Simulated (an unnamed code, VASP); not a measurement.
## BaCdTeSe in two plane-wave programs

Aim: how closely do two programs agree when they are given the same cell, functional and k mesh? The cell is invented: As first built, before any earlier steps moved the atoms: it takes the ZnCdTeSe structure with some of its atoms replaced by other elements, volume scaled by an estimate. It may not be a known or stable phase. The cell comes out of the VASP series on this material, whose earlier steps may have relaxed, scaled or displaced it; both programs get it as it stands.

Main program and level: unnamed code; plane waves, with VASP 6.6.1 beside it; relaxation of cell and atoms at PBE.

## Step 1: The starting structure

The structure is triclinic, space group P1 (No. 1). Conventional cell: a = 4.918 Å, b = 4.919 Å, c = 8.679 Å, α = 73.94°, β = 73.79°, γ = 60.03°. Nearest to Ba lie 3 Se at 3.09 Å and 1 Te at 3.47 Å. Te has 3 Cd at 2.97 Å and 1 Ba at 3.47 Å nearest. Nearest to Cd lie 1 Se at 2.69 Å and 3 Te at 2.97 Å. Se has 1 Cd at 2.69 Å and 3 Ba at 3.09 Å nearest. As first built, before any earlier steps moved the atoms: sites of the ZnCdTeSe structure (space group 160) filled with other elements, volume scaled by an estimate. Farther neighbours and most contacts between anions are not listed.

## Step 2: VASP: relaxation of cell and atoms, PBE

The relaxed volume is the usual yardstick between codes: its relative difference is about their pressure difference at one cell divided by the bulk modulus.

Lines of VASP's logs that name or quote its potential files are left out.

File INCAR:

```
SYSTEM = BaCdTeSe
PREC = Accurate
ENCUT = 400
EDIFF = 1E-06
NELM = 100
ISMEAR = 0
SIGMA = 0.05
LREAL = .FALSE.
ALGO = Normal
GGA = PE
NBANDS = 23
LORBIT = 11
LWAVE = .FALSE.
LCHARG = .FALSE.
KPAR = 2
IBRION = 2
NSW = 60
ISIF = 3
EDIFFG = -0.01
```

File POSCAR:

```
BaCdTeSe
1.0
    2.4882204127      1.4174577220      8.2275277403
   -2.4310240857      1.4156970452      8.2099278922
    0.0270814400     -2.8443763113      8.2206302449
Ba Te Cd Se
1 1 1 1
Direct
    0.6314349175      0.6263145568      0.6297973024
    0.4842049808      0.4941390936      0.4873570586
    0.1172199836      0.1245631495      0.1195355434
    0.0121411181      0.0107142001      0.0117170956
```

File KPOINTS:

```
Automatic mesh
0
Gamma
6 6 6
0 0 0
```

Potentials, in the order of the species: Ba_sv, Te, Cd and Se (PBE family, release 64).

Run with:

```bash
> mpirun -np 2 vasp_std
```

Numbers of over 12 decimals in the logs are rounded to 6 here.

Output:

```text
[banner, memory and clock lines left out]
running    2 mpi-ranks, on    1 nodes
 distrk:  each k-point on    1 cores,    2 groups
 distr:  one band on    1 cores,    1 groups

 POSCAR found type information on POSCAR BaTeCdSe
 POSCAR found :  4 types and       4 ions
 LDA part: xc-table for (Slater+PW92), standard interpolation
 POSCAR, INCAR and KPOINTS ok, starting setup
 FFT: planning ... GRIDC
 FFT: planning ... GRID_SOFT
 FFT: planning ... GRID
 WAVECAR not read
 entering main loop
       N       E                     dE             d eps       ncg     rms          rms(c)
DAV:   1     0.191659790358E+03    0.19166E+03   -0.12264E+04  5152   0.100E+03
DAV:   2    -0.374773427757E+00   -0.19203E+03   -0.18507E+03  6512   0.242E+02
DAV:   3    -0.143334243715E+02   -0.13959E+02   -0.13895E+02  7549   0.670E+01
DAV:   4    -0.146528784952E+02   -0.31945E+00   -0.31920E+00  7592   0.803E+00
DAV:   5    -0.146565692298E+02   -0.36907E-02   -0.36906E-02  6981   0.792E-01    0.611E+00
DAV:   6    -0.136447395802E+02    0.10118E+01   -0.18511E+00  6601   0.964E+00    0.465E+00
DAV:   7    -0.135376668228E+02    0.10707E+00   -0.10276E+00  6692   0.462E+00    0.227E+00
DAV:   8    -0.135414828738E+02   -0.38161E-02   -0.12015E-01  6643   0.249E+00    0.567E-01
DAV:   9    -0.135444963368E+02   -0.30135E-02   -0.16384E-02  6643   0.108E+00    0.186E-01
DAV:  10    -0.135474681274E+02   -0.29718E-02   -0.59853E-03  5971   0.430E-01    0.157E-01
DAV:  11    -0.135486855847E+02   -0.12175E-02   -0.14348E-03  5810   0.178E-01    0.483E-02
DAV:  12    -0.135488823323E+02   -0.19675E-03   -0.24106E-04  6848   0.738E-02    0.233E-02
DAV:  13    -0.135489310605E+02   -0.48728E-04   -0.60115E-05  5873   0.331E-02    0.688E-03
DAV:  14    -0.135489371536E+02   -0.60932E-05   -0.57561E-06  5551   0.113E-02    0.374E-03
DAV:  15    -0.135489396418E+02   -0.24882E-05   -0.37106E-06  4921   0.806E-03    0.174E-03
DAV:  16    -0.135489398907E+02   -0.24889E-06   -0.27555E-07  4690   0.266E-03
   1 F= -.13548940E+02 E0= -.13548940E+02  d E =-.135489E+02
 curvature:   0.00 expect dE= 0.000E+00 dE for cont linesearch  0.000E+00
 trial: gam= 0.00000 g(F)=  0.725E-04 g(S)=  0.199E-03 ort = 0.000E+00 (trialstep = 0.100E+01)
 search vector abs. value=  0.271E-03
 bond charge predicted
       N       E                     dE             d eps       ncg     rms          rms(c)
DAV:   1    -0.135500359846E+02   -0.10963E-02   -0.37313E-02  5320   0.134E+00    0.209E-01
DAV:   2    -0.135492815947E+02    0.75439E-03   -0.21701E-03  6699   0.423E-01    0.731E-02
DAV:   3    -0.135491216590E+02    0.15994E-03   -0.29759E-04  6363   0.112E-01    0.498E-02
DAV:   4    -0.135490934985E+02    0.28161E-04   -0.76351E-05  7420   0.550E-02    0.119E-02
DAV:   5    -0.135490945444E+02   -0.10459E-05   -0.11097E-05  7114   0.239E-02    0.824E-03
DAV:   6    -0.135490950715E+02   -0.52717E-06   -0.59899E-07  4263   0.621E-03
   2 F= -.13549095E+02 E0= -.13549095E+02  d E =-.155181E-03
 trial-energy change:   -0.000155  1 .order   -0.000154   -0.000271   -0.000037
 step:   1.1585(harm=  1.1585)  dis= 0.00137  next Energy=   -13.549097 (dE=-0.157E-03)
 reached required accuracy - stopping structural energy minimisation
```

Parts of OUTCAR (step 2):

```text
ion  position               nearest neighbor table
   1  0.631  0.626  0.630-   4 3.09   4 3.09   4 3.09   2 3.47
   2  0.484  0.494  0.487-   3 2.97   3 2.97   3 2.97   1 3.47
   3  0.117  0.125  0.120-   4 2.69   2 2.97   2 2.97   2 2.97
   4  0.012  0.011  0.012-   3 2.69   1 3.09   1 3.09   1 3.09

  LATTYP: Found a triclinic cell.
 ALAT       =     4.9192762974
 B/A-ratio  =     0.9998211156
 C/A-ratio  =     1.7709186600
 COS(alpha) =     0.0038716189
 COS(beta)  =     0.2890555696
 COS(gamma) =     0.4994723950

 Subroutine GETGRP returns: Found  1 space group operations
 (whereof  1 operations were pure point group operations)

The static configuration has the point symmetry C_1 .

 Found    112 irreducible k-points:

   k-points           NKPTS =    112   k-points in BZ     NKDIM =    112   number of bands    NBANDS=     23

   dimension x,y,z NGX =    60 NGY =   60 NGZ =   60
   dimension x,y,z NGXF=   120 NGYF=  120 NGZF=  120

   ENCUT  =  400.0 eV  29.40 Ry    5.42 a.u.  14.21 14.15 14.19*2*pi/ulx,y,z

   NELECT =      34.0000    total number of electrons

 k-points in reciprocal lattice and weights: Automatic mesh
   0.00000000  0.00000000  0.00000000       0.005
   0.16666667  0.00000000 -0.00000000       0.009
   0.33333333 -0.00000000  0.00000000       0.009
   0.50000000  0.00000000  0.00000000       0.005
  -0.00000000  0.16666667 -0.00000000       0.009
   0.16666667  0.16666667  0.00000000       0.009
   0.33333333  0.16666667  0.00000000       0.009
   0.50000000  0.16666667  0.00000000       0.009
  -0.33333333  0.16666667 -0.00000000       0.009
[...]
0.33333333  0.50000000  0.50000000       0.009
   0.50000000  0.50000000  0.50000000       0.005

 average (electrostatic) potential at core
       1 -38.5155       2 -92.4179       3 -40.3119       4 -55.8814

 E-fermi :   0.8106

 k-point     1 :       0.0000    0.0000    0.0000
  band No.  band energies     occupation
    ...
     13      -0.4701      2.00000
     14      -0.4685      2.00000
     15       0.1165      2.00000
     16       0.4442      2.00000
     17       0.4449      2.00000
     18       1.5240      0.00000
     19       3.8832      0.00000
     20       4.5854      0.00000
     21       4.5940      0.00000
     22       5.5834      0.00000
    ...

 k-point     2 :       0.1667    0.0000   -0.0000
  band No.  band energies     occupation
    ...
     13      -0.6392      2.00000
     14      -0.4311      2.00000
     15      -0.4234      2.00000
     16       0.1225      2.00000
     17       0.2897      2.00000
     18       2.5659      0.00000
     19       4.1811      0.00000
     20       4.3755      0.00000
     21       4.7496      0.00000
     22       5.0812      0.00000
    ...

 k-point     3 :       0.3333   -0.0000    0.0000
  band No.  band energies     occupation
    ...
     13      -1.0455      2.00000
     14      -0.5261      2.00000
     15      -0.4785      2.00000
     16       0.0704      2.00000
     17       0.1607      2.00000
     18       3.1984      0.00000
     19       3.9127      0.00000
     20       4.4345      0.00000
     21       5.0082      0.00000
     22       5.1155      0.00000
    ...

  Total       -0.0010035     -0.0040327      0.0258406     -0.0047233     -0.0039358      0.0095364
  in kB       -0.0093473     -0.0375647      0.2407035     -0.0439967     -0.0366619      0.0888313
  external PRESSURE =       0.0645972 kB  Pullay stress =       0.0000000 kB

  energy-cutoff  :      400.00
  volume of cell :      172.00
      direct lattice vectors                 reciprocal lattice vectors
     2.488194649  1.414074662  8.230619600     0.203293136  0.117485533  0.039855297
    -2.426917785  1.413817781  8.211520545    -0.203621034  0.117507055  0.041368091
     0.030422459 -2.842358007  8.223530871    -0.000144727 -0.234922244  0.040404941

 POSITION                                       TOTAL-FORCE (eV/Angst)
 -----------------------------------------------------------------------------------
      0.06988     -0.01152     15.52043         0.001614     -0.000034      0.006876
      0.02047     -0.00201     12.05052        -0.001670     -0.000246      0.001294
     -0.00715      0.00218      2.97092        -0.000837      0.000471     -0.002309
      0.00503     -0.00117      0.28304         0.000894     -0.000191     -0.005862
 -----------------------------------------------------------------------------------
    total drift:                                0.000054      0.000213      0.000564

  FREE ENERGIE OF THE ION-ELECTRON SYSTEM (eV)
  ---------------------------------------------------
  free  energy   TOTEN  =       -13.5490950715 eV

  energy  without entropy=      -13.5490950715  energy(sigma->0) =      -13.54909507

 reached required accuracy - stopping structural energy minimisation

 total charge
# of ion       s       p       d       tot
------------------------------------------
    1        2.020   5.597   0.321   7.939
    2        1.352   2.025   0.010   3.387
    3        0.442   0.245   9.538  10.226
    4        1.441   2.451   0.007   3.899
--------------------------------------------------
tot          5.255  10.319   9.877  25.451

[... 3 further parts left out ...]
```

Harder data sets than Ba_sv exist (the GW ones), and pressures, volumes and forces can shift noticeably with them.

[end of part 1 of 2]

[Lines on the potential files, build, host, timing and source positions are cut from VASP's logs without a mark.]

[Logs are printed without paths, hosts, clocks, repeated set-up lines and the standing remarks that a program may print on its own settings, such as how far it seeks lower states.]

[Hosts, paths, dates, database ids (printed as entryN), source tags and the programs' standing remarks are cut or masked in the printed files.]
